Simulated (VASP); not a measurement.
# RbPdCl3 (Pm-3m) in VASP: further runs

The runs below take RbPdCl3 through single point, with PBEsol.

All numbers are computed with VASP 6.6.1; they aren't measurements. Logs are shortened: lines on timing, memory, paths and dates and some standing lists are left out, and cuts for length are marked.

## 1. The cell of the first run

Symmetry: Pm-3m, No. 221, cubic system. Conventional cell: a = 4.948 Å, b = 4.948 Å, c = 4.948 Å, α = 90.00°, β = 90.00°, γ = 90.00°. Within 4.6 Å of Rb (site symmetry m-3m) lie 12 Cl at 3.50 Å and 8 Pd at 4.28 Å. Within 3.3 Å of Pd (site symmetry m-3m) lie 6 Cl at 2.47 Å. Within 3.3 Å of Cl (site symmetry 4/mmm) lie 2 Pd at 2.47 Å.

## 2. Single point, PBEsol

Input file INCAR:

```
SYSTEM = RbPdCl3
PREC = Accurate
ENCUT = 500
EDIFF = 1E-6
ISMEAR = 1
SIGMA = 0.1
LREAL = .False.
LASPH = .True.
NELM = 120
ALGO = Normal
ISIF = 2
LWAVE = .False.
LCHARG = .False.
GGA = PS
NBANDS = 28
GGA_COMPAT = .False.
```

Input file KPOINTS:

```
regular mesh
0
Gamma
  2 2 2
  0 0 0
```

Input file POSCAR:

```
RbPdCl3
1.0
    4.9476710000      0.0000000000      0.0000000000
    0.0000000000      4.9476710000      0.0000000000
    0.0000000000      0.0000000000      4.9476710000
Rb Pd Cl
1 1 3
Direct
    0.0000000000      0.0000000000      0.0000000000
    0.5000000000      0.5000000000      0.5000000000
    0.0000000000      0.5000000000      0.5000000000
    0.5000000000      0.0000000000      0.5000000000
    0.5000000000      0.5000000000      0.0000000000
```

Potentials or basis: VASP PAW PBE potentials, release 64 (Rb_sv, Pd, Cl).

Command:

```bash
cat potpaw_PBE.64/Rb_sv/POTCAR potpaw_PBE.64/Pd/POTCAR potpaw_PBE.64/Cl/POTCAR > POTCAR
mpirun -np 1 vasp_std > vasp.out
```

OUTCAR:

```text
SYSTEM = RbPdCl3
   PREC = Accurate
   ENCUT = 500
   EDIFF = 1E-6
   ISMEAR = 1
   LREAL = .False.
   LASPH = .True.
   NELM = 120
   ISIF = 2
   GGA = PS

 ion  position               nearest neighbor table
   1  0.000  0.000  0.000-   3 3.50   4 3.50   5 3.50   3 3.50   4 3.50   3 3.50   5 3.50   3 3.50
                             4 3.50   5 3.50   4 3.50   5 3.50   2 4.28   2 4.28   2 4.28   2 4.28
   2  0.500  0.500  0.500-   3 2.47   4 2.47   5 2.47   5 2.47   4 2.47   3 2.47   1 4.28   1 4.28
                             1 4.28   1 4.28   1 4.28   1 4.28   1 4.28   1 4.28
   3  0.000  0.500  0.500-   2 2.47   2 2.47   1 3.50   1 3.50   1 3.50   1 3.50
   4  0.500  0.000  0.500-   2 2.47   2 2.47   1 3.50   1 3.50   1 3.50   1 3.50
   5  0.500  0.500  0.000-   2 2.47   2 2.47   1 3.50   1 3.50   1 3.50   1 3.50

  LATTYP: Found a simple cubic cell.
 ALAT       =     4.9476710000

  Lattice vectors:

 A1 = (   4.9476710000,   0.0000000000,   0.0000000000)
 A2 = (   0.0000000000,   4.9476710000,   0.0000000000)
 A3 = (   0.0000000000,   0.0000000000,   4.9476710000)

Analysis of symmetry for initial positions (statically):
=====================================================================
 Subroutine PRICEL returns:
 Original cell was already a primitive cell.

 Routine SETGRP: Setting up the symmetry group for a
 simple cubic supercell.

 Subroutine GETGRP returns: Found 48 space group operations
 (whereof 48 operations were pure point group operations)
 out of a pool of 48 trial point group operations.

The static configuration has the point symmetry O_h .

Analysis of symmetry for dynamics (positions and initial velocities):
=====================================================================
 Subroutine PRICEL returns:
 Original cell was already a primitive cell.

 Routine SETGRP: Setting up the symmetry group for a
 simple cubic supercell.

 Subroutine GETGRP returns: Found 48 space group operations
 (whereof 48 operations were pure point group operations)
 out of a pool of 48 trial point group operations.

The dynamic configuration has the point symmetry O_h .

 Subroutine INISYM returns: Found 48 space group operations
 (whereof 48 operations are pure point group operations),
 and found     1 'primitive' translations

----------------------------------------------------------------------------------------

                                     Primitive cell

  volume of cell :     121.1163

  direct lattice vectors                    reciprocal lattice vectors
     4.947671000  0.000000000  0.000000000     0.202115298  0.000000000  0.000000000
     0.000000000  4.947671000  0.000000000     0.000000000  0.202115298  0.000000000
     0.000000000  0.000000000  4.947671000     0.000000000  0.000000000  0.202115298

  length of vectors
     4.947671000  4.947671000  4.947671000     0.202115298  0.202115298  0.202115298

  position of ions in fractional coordinates (direct lattice)
     0.000000000  0.000000000  0.000000000
     0.500000000  0.500000000  0.500000000
     0.000000000  0.500000000  0.500000000
     0.500000000  0.000000000  0.500000000
     0.500000000  0.500000000  0.000000000

  ion indices of the primitive-cell ions
   primitive index   ion index
                 1           1
                 2           2
                 3           3
                 4           4
                 5           5

----------------------------------------------------------------------------------------

 KPOINTS: regular mesh

Automatic generation of k-mesh.
 Grid dimensions read from file:
 generate k-points for:    2    2    2

 Generating k-lattice:

  Cartesian coordinates                     Fractional coordinates (reciprocal lattice)
     0.101057649  0.000000000  0.000000000     0.500000000  0.000000000  0.000000000
     0.000000000  0.101057649  0.000000000     0.000000000  0.500000000  0.000000000
     0.000000000  0.000000000  0.101057649     0.000000000  0.000000000  0.500000000

  Length of vectors
     0.101057649  0.101057649  0.101057649

  Shift w.r.t. Gamma in fractional coordinates (k-lattice)
     0.000000000  0.000000000  0.000000000

 Subroutine IBZKPT returns following result:
 ===========================================

 Found      4 irreducible k-points:

 Following reciprocal coordinates:
            Coordinates               Weight
  0.000000  0.000000  0.000000      1.000000
  0.500000  0.000000  0.000000      3.000000
  0.500000  0.500000  0.000000      3.000000
  0.500000  0.500000  0.500000      1.000000
   k-points           NKPTS =      4   k-points in BZ     NKDIM =      4   number of bands    NBANDS=     28
   number of dos      NEDOS =    301   number of ions     NIONS =      5
   total plane-waves  NPLWV =  46656
   dimension x,y,z NGX =    36 NGY =   36 NGZ =   36
   dimension x,y,z NGXF=    72 NGYF=   72 NGZF=   72
   ions per type =               1   1   3
   NGX,Y,Z   is equivalent  to a cutoff of  12.10, 12.10, 12.10 a.u.
   NGXF,Y,Z  is equivalent  to a cutoff of  24.19, 24.19, 24.19 a.u.
 SYSTEM =  RbPdCl3
   PREC   = accura    normal or accurate (medium, high low for compatibility)
   ISTART =      0    job   : 0-new  1-cont  2-samecut
   ICHARG =      2    charge: 1-file 2-atom 10-const
   ISPIN  =      1    spin polarized calculation?
   LNONCOLLINEAR =      F non collinear calculations
   LSORBIT =      F    spin-orbit coupling
   LASPH  =      T    aspherical Exc in radial PAW
   ENCUT  =  500.0 eV  36.75 Ry    6.06 a.u.   9.02  9.02  9.02*2*pi/ulx,y,z
   NELM   =    120;   NELMIN=  2; NELMDL= -5     # of ELM steps
   EDIFF  = 0.1E-05   stopping-criterion for ELM
   LREAL  =      F    real-space projection
   EDIFFG = 0.1E-04   stopping-criterion for IOM
   NSW    =      0    number of steps for IOM
   IBRION =     -1    ionic relax: 0-MD 1-quasi-New 2-CG
   NFREE  =      0    steps in history (QN), initial steepest desc. (CG)
   ISIF   =      2    stress and relaxation
   ISYM   =      2    0-nonsym 1-usesym 2-fastsym
   POTIM  = 0.5000    time-step for ionic-motion
   TEBEG  =    0.0;   TEEND  =   0.0 temperature during run
   PSTRESS=    0.0 pullay stress
   NELECT =      40.0000    total number of electrons
   NUPDOWN=      -1.0000    fix difference up-down
   EMIN   =  10.00;   EMAX   =-10.00  energy-range for DOS
   EFERMI =   0.00;   METHOD = LEGACY
   ISMEAR =     1;   SIGMA  =   0.10  broadening in eV -4-tet -1-fermi 0-gaus
   EFERMI_NEDOS =   21; number of points for ismear=-14 and -15
   IALGO  =     38    algorithm
   IMIX   =      4    mixing-type and parameters
     AMIX     =   0.40;   BMIX     =  1.00
     AMIX_MAG =   1.60;   BMIX_MAG =  1.00
  volume/ion in A,a.u.               =      24.22       163.47
  Fermi-wavevector in a.u.,A,eV,Ry     =   1.131603  2.138419 17.422599  1.280525
  Thomas-Fermi vector in A             =   2.268302
   LORBIT       =      0    0 simple, 1 ext, 2 COOP (PROOUT), +10 PAW based schemes
   GGA     = PS    functional components
   LHFCALC =     F    Hartree Fock is set to
   AEXX    =    0.0000 exact exchange contribution
   IVDW    =     0    specifies the selected vdW correction
   LEPSILON=     F    determine dielectric tensor
   LRPA    =     F    only Hartree local field effects (RPA)
 non-spin polarized calculation
 Methfessel and Paxton  Order N= 1 SIGMA  =   0.10
  energy-cutoff  :      500.00
  volume of cell :      121.12
 maximum number of plane-waves:      3112
   NGX = 19   NGY = 19   NGZ = 19

 number of electron      40.0000017 magnetization

 Free energy of the ion-electron system (eV)
  ---------------------------------------------------
  ext. energy  EPLUGINS =         0.00000000
  ---------------------------------------------------
  free energy    TOTEN  =       -18.85917798 eV

  energy without entropy =      -18.87397719  energy(sigma->0) =      -18.86411105

 E-fermi :   1.3221     XC(G=0):  -9.2635

 val. band max:        1.2726811202   @ k =   0.5000   0.5000   0.5000
 cond. band min:       1.8443029175   @ k =   0.5000   0.0000   0.0000
 fundamental gap:      0.5716217972
 Fermi energy:         1.3221021400

 k-point     1 :       0.0000    0.0000    0.0000
  band No.  band energies     occupation
      1     -23.1302      2.00000
      2     -12.9802      2.00000
      3     -12.2046      2.00000
      4     -12.2046      2.00000
      5      -7.2778      2.00000
      6      -7.2778      2.00000
      7      -7.2778      2.00000
      8      -1.9998      2.00000
      9      -1.9998      2.00000
     10      -1.9998      2.00000
     11      -0.2220      2.00000
     12      -0.2220      2.00000
     13      -0.2220      2.00000
     14       0.0504      2.00000
     15       0.0504      2.00000
     16       0.0504      2.00000
     17       0.1877      2.00000
     18       0.1877      2.00000
     19       0.4034      2.00000
     20       0.4034      2.00000
     21       0.4034      2.00000
     22       5.5793      0.00000
     23       6.6960      0.00000
     24       7.6865      0.00000
     25       7.6865      0.00000
     26       9.3414      0.00000
     27       9.3414      0.00000
     28       9.3414      0.00000

 k-point     2 :       0.5000    0.0000    0.0000
  band No.  band energies     occupation
      1     -23.1272      2.00000
      2     -12.7721      2.00000
      3     -12.3194      2.00000
      4     -12.1950      2.00000
      5      -7.2520      2.00000
      6      -7.2520      2.00000
      7      -7.2090      2.00000
      8      -3.3208      2.00000
      9      -1.8266      2.00000
     10      -1.8266      2.00000
     11      -1.2715      2.00000
     12      -1.2715      2.00000
     13      -0.7989      2.00000
     14      -0.2164      2.00000
     15      -0.2114      2.00000
     16       0.1843      2.00000
     17       0.1843      2.00000
     18       0.1904      2.00000
     19       1.2153      2.06167
     20       1.2153      2.06167
     21       1.8443     -0.00000
     22       8.5581      0.00000
     23       8.5934      0.00000
     24       9.1323      0.00000
     25       9.2727      0.00000
     26       9.7020      0.00000
     27      10.9248      0.00000
     28      10.9248      0.00000

 k-point     3 :       0.5000    0.5000    0.0000
  band No.  band energies     occupation
      1     -23.1246      2.00000
      2     -12.4762      2.00000
      3     -12.3280      2.00000
      4     -12.3280      2.00000
      5      -7.2712      2.00000
      6      -7.2712      2.00000
      7      -7.2277      2.00000
      8      -3.6174      2.00000
      9      -3.0892      2.00000
     10      -2.3041      2.00000
     11      -1.4533      2.00000
     12      -1.3588      2.00000
     13      -1.3588      2.00000
     14      -0.2978      2.00000
     15      -0.2978      2.00000
     16       0.8222      2.00000
     17       0.8572      2.00000
     18       1.1610      2.04514
     19       1.1650      2.04885
     20       1.1650      2.04885
     21       4.0844      0.00000
     22       9.8238      0.00000
     23       9.8238      0.00000
     24       9.8558      0.00000
     25       9.8642      0.00000
     26      10.3420      0.00000
     27      10.8211      0.00000
     28      10.9189      0.00000

 k-point     4 :       0.5000    0.5000    0.5000
  band No.  band energies     occupation
      1     -23.1224      2.00000
      2     -12.2991      2.00000
      3     -12.2991      2.00000
      4     -12.2991      2.00000
      5      -7.3650      2.00000
      6      -7.3650      2.00000
      7      -7.3650      2.00000
      8      -3.9732      2.00000
      9      -3.0825      2.00000
     10      -3.0825      2.00000
     11      -2.0257      2.00000
     12      -2.0257      2.00000
     13      -2.0257      2.00000
     14       0.8458      2.00000
     15       0.8458      2.00000
     16       0.8458      2.00000
     17       1.2727      1.73384
     18       1.2727      1.73384
     19       1.2727      1.73380
     20       4.0910      0.00000
     21       4.0910      0.00000
     22       8.0118      0.00000
     23       8.0151      0.00000
     24       8.0151      0.00000
     25       8.0151      0.00000
     26      11.2010      0.00000
     27      11.2016      0.00000
     28      11.2056      0.00000

------------------------ aborting loop because EDIFF is reached ----------------------------------------

  FORCE on cell =-STRESS in cart. coord.  units (eV):
  Direction    XX          YY          ZZ          XY          YZ          ZX
  --------------------------------------------------------------------------------------
  -------------------------------------------------------------------------------------
  Total       -1.7618871     -1.7618871     -1.7618871      0.0000000      0.0000000     -0.0000000
  in kB      -23.3069920    -23.3069920    -23.3069920      0.0000000      0.0000000     -0.0000000
  external PRESSURE =     -23.3069920 kB  Pullay stress =       0.0000000 kB

 VOLUME and BASIS-vectors are now :
 -----------------------------------------------------------------------------
  energy-cutoff  :      500.00
  volume of cell :      121.12
      direct lattice vectors                 reciprocal lattice vectors
     4.947671000  0.000000000  0.000000000     0.202115298  0.000000000  0.000000000
     0.000000000  4.947671000  0.000000000     0.000000000  0.202115298  0.000000000
     0.000000000  0.000000000  4.947671000     0.000000000  0.000000000  0.202115298

 POSITION                                       TOTAL-FORCE (eV/Angst)
 -----------------------------------------------------------------------------------
      0.00000      0.00000      0.00000         0.000000      0.000000      0.000000
      2.47384      2.47384      2.47384         0.000000      0.000000      0.000000
      0.00000      2.47384      2.47384         0.000000      0.000000      0.000000
      2.47384      0.00000      2.47384         0.000000      0.000000      0.000000
      2.47384      2.47384      0.00000         0.000000      0.000000      0.000000
 -----------------------------------------------------------------------------------
    total drift:                                0.000000      0.000000      0.000000

  FREE ENERGIE OF THE ION-ELECTRON SYSTEM (eV)
  ---------------------------------------------------
  free  energy   TOTEN  =       -18.8591779770 eV

  energy  without entropy=      -18.8739771931  energy(sigma->0) =      -18.86411105
```

It took 20 s on 1 thread of Intel Xeon 8259CL, shared host; peak memory 0.21 GiB.

Results:

```yaml
Free_energy: -18.8592 eV
Pressure: -2.3 GPa
Band_gap_on_the_k_mesh: zero (band 20 reaches 4.09 eV, above the bottom of band 21 at 0.40 eV)
```

Caveat: the k points lie up to 0.63 Å⁻¹ apart; the PAW data sets were made with another functional, which shifts forces and pressure a little.

## 3. Single point, PBEsol

Input file INCAR:

```
PREC = Accurate
ENCUT = 500
EDIFF = 1E-6
ISMEAR = 1
SIGMA = 0.1
LREAL = F
LASPH = T
NELM = 120
ALGO = Normal
ISIF = 2
LWAVE = F
LCHARG = F
GGA = PS
NBANDS = 28
GGA_COMPAT = F
```

Input file KPOINTS:

```
Automatic mesh
0
Gamma
  2 2 2
```

POSCAR is that of step 2.

Potentials or basis: VASP PAW PBE potentials, release 64 (Rb_sv, Pd, Cl).

Command:

```bash
cat potpaw_PBE.64/Rb_sv/POTCAR potpaw_PBE.64/Pd/POTCAR potpaw_PBE.64/Cl/POTCAR > POTCAR
mpirun -np 1 vasp_std > vasp.out
```

Run time: 21 s. Hardware: 1 thread of Intel Xeon 8259CL, shared host; peak memory 0.21 GiB.

It converged, with:

| Quantity | Value |
| --- | --- |
| Free energy | -18.8592 eV |
| Pressure | -2.3 GPa |
| Band gap on the k mesh | zero (band 20 reaches 4.09 eV, above the bottom of band 21 at 0.40 eV) |

Levels at points of the mesh, in eV from the Fermi level:
| k point | band 18 | band 19 | band 20 | band 21 | band 22 | band 23 |
| --- | --- | --- | --- | --- | --- | --- |
| (0.00, 0.00, 0.00) | -1.13 | -0.92 | -0.92 | -0.92 | 4.26 | 5.37 |
| (0.50, 0.00, 0.00) | -1.13 | -0.11 | -0.11 | 0.52 | 7.24 | 7.27 |
| (0.50, 0.50, 0.00) | -0.16 | -0.16 | -0.16 | 2.76 | 8.50 | 8.50 |
| (0.50, 0.50, 0.50) | -0.05 | -0.05 | 2.77 | 2.77 | 6.69 | 6.69 |

Caveat: the k points lie up to 0.63 Å⁻¹ apart; the PAW data sets were made with another functional, which shifts forces and pressure a little.

(Part 1 of 2 ends here.)
